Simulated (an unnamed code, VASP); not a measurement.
# SrC2 in VASP and in the unnamed code

```xyz
3
Lattice="2.5173 1.4534 2.3067 -2.5173 1.4534 2.3067 0.0000 -2.9068 2.3067" Properties=species:S:1:pos:R:3 pbc="T T T"
Sr    0.0000    0.0000    0.0000
C     0.0000   -0.4500    4.0936
C     0.0000    0.0000    2.8264
```

Alike in both runs: task single point; functional LDA; k mesh 9 × 9 × 9; occupations gaussian, width 0.05 eV; no spin polarisation.

|  | VASP | unnamed code |
| --- | --- | --- |
| version | VASP 6.6.1 | unnamed code |
| potentials or method | VASP PAW LDA potentials, release 64 (Sr_sv, C) | scalar-relativistic, plane waves, PAW |
| plane-wave cutoff (eV) | 520 | 420 |
| valence electrons in the cell | 18 | 18 |

VASP gave:

| Item | Value |
| --- | --- |
| gap on the k mesh at the Fermi level (eV) | 1.22 |
| least direct gap on the mesh (eV) | 1.94 |
| pressure (GPa) | -9.5 |
| largest component of the traceless stress (GPa) | 11.71 |
| rms of the force components (eV/Å) | 2.364 |

Task: What did the unnamed code give for the same quantities?

Result: gap on the k mesh at the Fermi level (eV): 1.24; least direct gap on the mesh (eV): 1.95; pressure (GPa): -9.9; largest component of the traceless stress (GPa): 11.92; rms of the force components (eV/Å): 2.398.

Atom by atom the forces differ by 0.034 eV/Å (rms over components).

Caveats: an odd mesh through Γ misses points on the zone boundary, where band edges often lie; forces of over 1 eV/Å show positions far from the minimum, so gaps and moduli don't describe the material at rest.

Cost of the runs:

- unnamed code: 17 s of wall time on 1 thread (processor not recorded), started by `dft run input.yaml --threads 1 --pin off --max-ram 1228MiB --backend cpu --events-out ev --progress --plain --runs-dir out`.

Each run was timed once on a shared host, so it is rough. A run may also have computed things that aren't shown. The unnamed code was a development build.
